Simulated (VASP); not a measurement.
# AlP (F-43m) in VASP: single point with HSE06

Aim: the single point of AlP with HSE06.

All numbers are computed with VASP 6.6.1; they aren't measurements. Logs are shortened: lines on timing, memory, paths and dates and some standing lists are left out, and cuts for length are marked.

## Step 1: The cell of the first run

The structure is cubic, space group F-43m (No. 216). Conventional cell: a = 5.476 Å, b = 5.476 Å, c = 5.476 Å, α = 90.00°, β = 90.00°, γ = 90.00°. Within 3.1 Å of Al (site symmetry -43m) lie 4 P at 2.37 Å. P (site symmetry -43m) has 4 Al at 2.37 Å within 3.1 Å.

## Step 2: Single point, HSE06

Input file POSCAR:

```
AlP
1.0
    0.0000000000      2.7380380905      2.7380380905
    2.7380380905      0.0000000000      2.7380380905
    2.7380380905      2.7380380905      0.0000000000
Al P
1 1
Direct
    0.0000000000      0.0000000000      0.0000000000
    0.2500000000      0.2500000000      0.2500000000
```

Input file INCAR.step1:

```
PREC     = Accurate       # precision mode
ENCUT    = 400            # plane-wave cutoff, eV
EDIFF    = 1E-5           # SCF threshold, eV
ISMEAR   = 0              # smearing method
SIGMA    = 0.02           # smearing width, eV
LREAL    = False          # projectors in reciprocal space
LASPH    = True           # aspherical terms in the spheres
NELM     = 120            # most SCF steps
ALGO     = Normal         # electronic algorithm
ISIF     = 2              # what is computed and relaxed
LWAVE    = True           # write WAVECAR
NBANDS   = 11             # bands
GGA      = PE             # functional
GGA_COMPAT= False        
LUSENCCL = False
```

Input file INCAR.step2:

```
PREC     = Accurate       # precision mode
ENCUT    = 400            # plane-wave cutoff, eV
EDIFF    = 1E-6           # SCF threshold, eV
ISMEAR   = 0              # smearing method
SIGMA    = 0.02           # smearing width, eV
LREAL    = False          # projectors in reciprocal space
LASPH    = True           # aspherical terms in the spheres
NELM     = 120            # most SCF steps
ALGO     = Normal         # electronic algorithm
ISIF     = 2              # what is computed and relaxed
LWAVE    = False          # write WAVECAR
LCHARG   = True           # write CHGCAR
GGA      = PE             # functional
LHFCALC  = True           # exact exchange
HFSCREEN = 0.2079         # screening, 1/A
PRECFOCK = Normal       
LELF     = True           # ELF
LVHAR    = True         
NBANDS   = 11             # bands
ISTART   = 1            
GGA_COMPAT= False        
LUSENCCL = False
```

Input file KPOINTS:

```
Automatic mesh
0
Gamma
  6 6 6
```

Potentials or basis: VASP PAW PBE potentials, release 64 (Al, P).

Run with:

```bash
cat potpaw_PBE.64/Al/POTCAR potpaw_PBE.64/P/POTCAR > POTCAR
cp INCAR.step1 INCAR
mpirun -np 1 vasp_std > vasp.out
cp INCAR.step2 INCAR
mpirun -np 1 vasp_std > vasp.out
```

OUTCAR:

```text
PREC = Accurate
   ENCUT = 400
   EDIFF = 1E-6
   ISMEAR = 0
   LREAL = False
   LASPH = True
   NELM = 120
   ISIF = 2
   GGA = PE
   LHFCALC = True
   HFSCREEN = 0.2079
   PRECFOCK = Normal
   ISTART = 1

 ion  position               nearest neighbor table
   1  0.000  0.000  0.000-   2 2.37   2 2.37   2 2.37   2 2.37
   2  0.250  0.250  0.250-   1 2.37   1 2.37   1 2.37   1 2.37

  LATTYP: Found a face centered cubic cell.
 ALAT       =     5.4760761810

  Lattice vectors:

 A1 = (   0.0000000000,   2.7380380905,   2.7380380905)
 A2 = (   2.7380380905,   0.0000000000,   2.7380380905)
 A3 = (   2.7380380905,   2.7380380905,   0.0000000000)

Analysis of symmetry for initial positions (statically):
=====================================================================
 Subroutine PRICEL returns:
 Original cell was already a primitive cell.

 Routine SETGRP: Setting up the symmetry group for a
 face centered cubic supercell.

 Subroutine GETGRP returns: Found 24 space group operations
 (whereof 24 operations were pure point group operations)
 out of a pool of 48 trial point group operations.

The static configuration has the point symmetry T_d .

Analysis of symmetry for dynamics (positions and initial velocities):
=====================================================================
 Subroutine PRICEL returns:
 Original cell was already a primitive cell.

 Routine SETGRP: Setting up the symmetry group for a
 face centered cubic supercell.

 Subroutine GETGRP returns: Found 24 space group operations
 (whereof 24 operations were pure point group operations)
 out of a pool of 48 trial point group operations.

The dynamic configuration has the point symmetry T_d .

 Subroutine INISYM returns: Found 24 space group operations
 (whereof 24 operations are pure point group operations),
 and found     1 'primitive' translations

----------------------------------------------------------------------------------------

                                     Primitive cell

  volume of cell :      41.0533

  direct lattice vectors                    reciprocal lattice vectors
     0.000000000  2.738038090  2.738038090    -0.182612507  0.182612507  0.182612507
     2.738038090  0.000000000  2.738038090     0.182612507 -0.182612507  0.182612507
     2.738038090  2.738038090  0.000000000     0.182612507  0.182612507 -0.182612507

  length of vectors
[... 89 lines left out ...]
   EFERMI_NEDOS =   21; number of points for ismear=-14 and -15
   IALGO  =     38    algorithm
   IMIX   =      1    mixing-type and parameters
     AMIX     =   0.40;   BMIX     =  1.00
     AMIX_MAG =   1.60;   BMIX_MAG =  1.00
  volume/ion in A,a.u.               =      20.53       138.52
  Fermi-wavevector in a.u.,A,eV,Ry     =   0.949122  1.793580 12.256569  0.900832
  Thomas-Fermi vector in A             =   2.077375
   LORBIT       =      0    0 simple, 1 ext, 2 COOP (PROOUT), +10 PAW based schemes
   GGA     = PE    functional components
   LHFCALC =     T    Hartree Fock is set to
   PRECFOCK=normal    Normal, Fast or Accurate (Low or Medium for compatibility)
   ENCUT4O =  -1.0   cutoff for four orbital integrals eV
   NKREDX  =     1    reduce k-point grid by
   NKREDY  =     1    reduce k-point grid by
   NKREDZ  =     1    reduce k-point grid by
   AEXX    =    0.2500 exact exchange contribution
   HFSCREEN=    0.2079 screening length (either q_TF or 0.3 A-1)
   HFSCREENC=   0.2079 screening length for correlation (either q_TF or 0.3 A-1)
   ENCUTFOCK=  -1.0 apply spherical cutoff to Coloumb kernel
   IVDW    =     0    specifies the selected vdW correction
   LEPSILON=     F    determine dielectric tensor
   LRPA    =     F    only Hartree local field effects (RPA)
 non-spin polarized calculation
 Gauss-broadening in eV      SIGMA  =   0.02
  energy-cutoff  :      400.00
  volume of cell :       41.05
 maximum number of plane-waves:       754
 NGX is ok and might be reduce to    28
  NGX = 20; NGY = 20; NGZ = 20

 number of electron       8.0000001 magnetization

 Free energy of the ion-electron system (eV)
  ---------------------------------------------------
  ext. energy  EPLUGINS =         0.00000000
  ---------------------------------------------------
  free energy    TOTEN  =       -11.99837855 eV

  energy without entropy =      -11.99837855  energy(sigma->0) =      -11.99837855

 E-fermi :   4.1206     XC(G=0):  -7.6567

 val. band max:        4.0250464782   @ k =   0.0000   0.0000   0.0000
 cond. band min:       6.3097008135   @ k =   0.5000   0.5000   0.0000
 fundamental gap:      2.2846543353
 Fermi energy:         4.1206466149

 k-point     1 :       0.0000    0.0000    0.0000
  band No.  band energies     occupation
      1      -8.6940      2.00000
      2       4.0250      2.00000
      3       4.0250      2.00000
      4       4.0250      2.00000
      5       8.1703      0.00000
      6       9.5020      0.00000
      7       9.5020      0.00000
      8       9.5020      0.00000
      9      14.0310      0.00000
     10      14.0310      0.00000
     11      15.3279      0.00000
[... 197 lines left out ...]
 k-point    16 :      -0.3333    0.5000    0.1667
  band No.  band energies     occupation
      1      -6.0836      2.00000
      2      -1.5135      2.00000
      3       0.8759      2.00000
      4       1.1592      2.00000
      5       8.1278      0.00000
      6       9.2133      0.00000
      7      12.7776      0.00000
      8      13.1520      0.00000
      9      16.5967      0.00000
     10      17.3730      0.00000
     11      18.6320      0.00000

------------------------ aborting loop because EDIFF is reached ----------------------------------------

  FORCE on cell =-STRESS in cart. coord.  units (eV):
  Direction    XX          YY          ZZ          XY          YZ          ZX
  --------------------------------------------------------------------------------------
  -------------------------------------------------------------------------------------
  Total       -0.0603934     -0.0603934     -0.0603934     -0.0000000     -0.0000000     -0.0000000
  in kB       -2.3569555     -2.3569555     -2.3569555     -0.0000000     -0.0000000     -0.0000000
  external PRESSURE =      -2.3569555 kB  Pullay stress =       0.0000000 kB

 VOLUME and BASIS-vectors are now :
 -----------------------------------------------------------------------------
  energy-cutoff  :      400.00
  volume of cell :       41.05
      direct lattice vectors                 reciprocal lattice vectors
     0.000000000  2.738038090  2.738038090    -0.182612507  0.182612507  0.182612507
     2.738038090  0.000000000  2.738038090     0.182612507 -0.182612507  0.182612507
     2.738038090  2.738038090  0.000000000     0.182612507  0.182612507 -0.182612507

 POSITION                                       TOTAL-FORCE (eV/Angst)
 -----------------------------------------------------------------------------------
      0.00000      0.00000      0.00000         0.000000      0.000000      0.000000
      1.36902      1.36902      1.36902        -0.000000     -0.000000     -0.000000
 -----------------------------------------------------------------------------------
    total drift:                                0.000000      0.000000      0.000000

  FREE ENERGIE OF THE ION-ELECTRON SYSTEM (eV)
  ---------------------------------------------------
  free  energy   TOTEN  =       -11.9983785545 eV

  energy  without entropy=      -11.9983785545  energy(sigma->0) =      -11.99837855
```

It took 24 min on 1 × NVIDIA H100 80GB with 1 thread of Intel Xeon Platinum 8481C at 2.70GHz (Sapphire Rapids), shared host; peak memory 1.1 GiB.

What came out:

```yaml
Free_energy: -11.9984 eV
Pressure: -0.2 GPa
Band_gap_on_the_k_mesh: 2.28 eV (least direct gap 4.15 eV)
```

Levels at points of the mesh, in eV from the valence-band top:
| k point | band 1 | band 2 | band 3 | band 4 | band 5 | band 6 | band 7 | band 8 |
| --- | --- | --- | --- | --- | --- | --- | --- | --- |
| (0.00, 0.00, 0.00) | -12.72 | 0.00 | 0.00 | 0.00 | 4.15 | 5.48 | 5.48 | 5.48 |
| (0.50, 0.00, 0.00) | -10.88 | -6.06 | -0.84 | -0.84 | 3.62 | 5.75 | 5.75 | 9.27 |
| (0.50, 0.50, 0.00) | -10.15 | -5.83 | -2.30 | -2.30 | 2.28 | 3.23 | 12.40 | 12.40 |

Caveat: the PAW data sets were made with another functional, which shifts forces and pressure a little. A k mesh can miss the band edges.
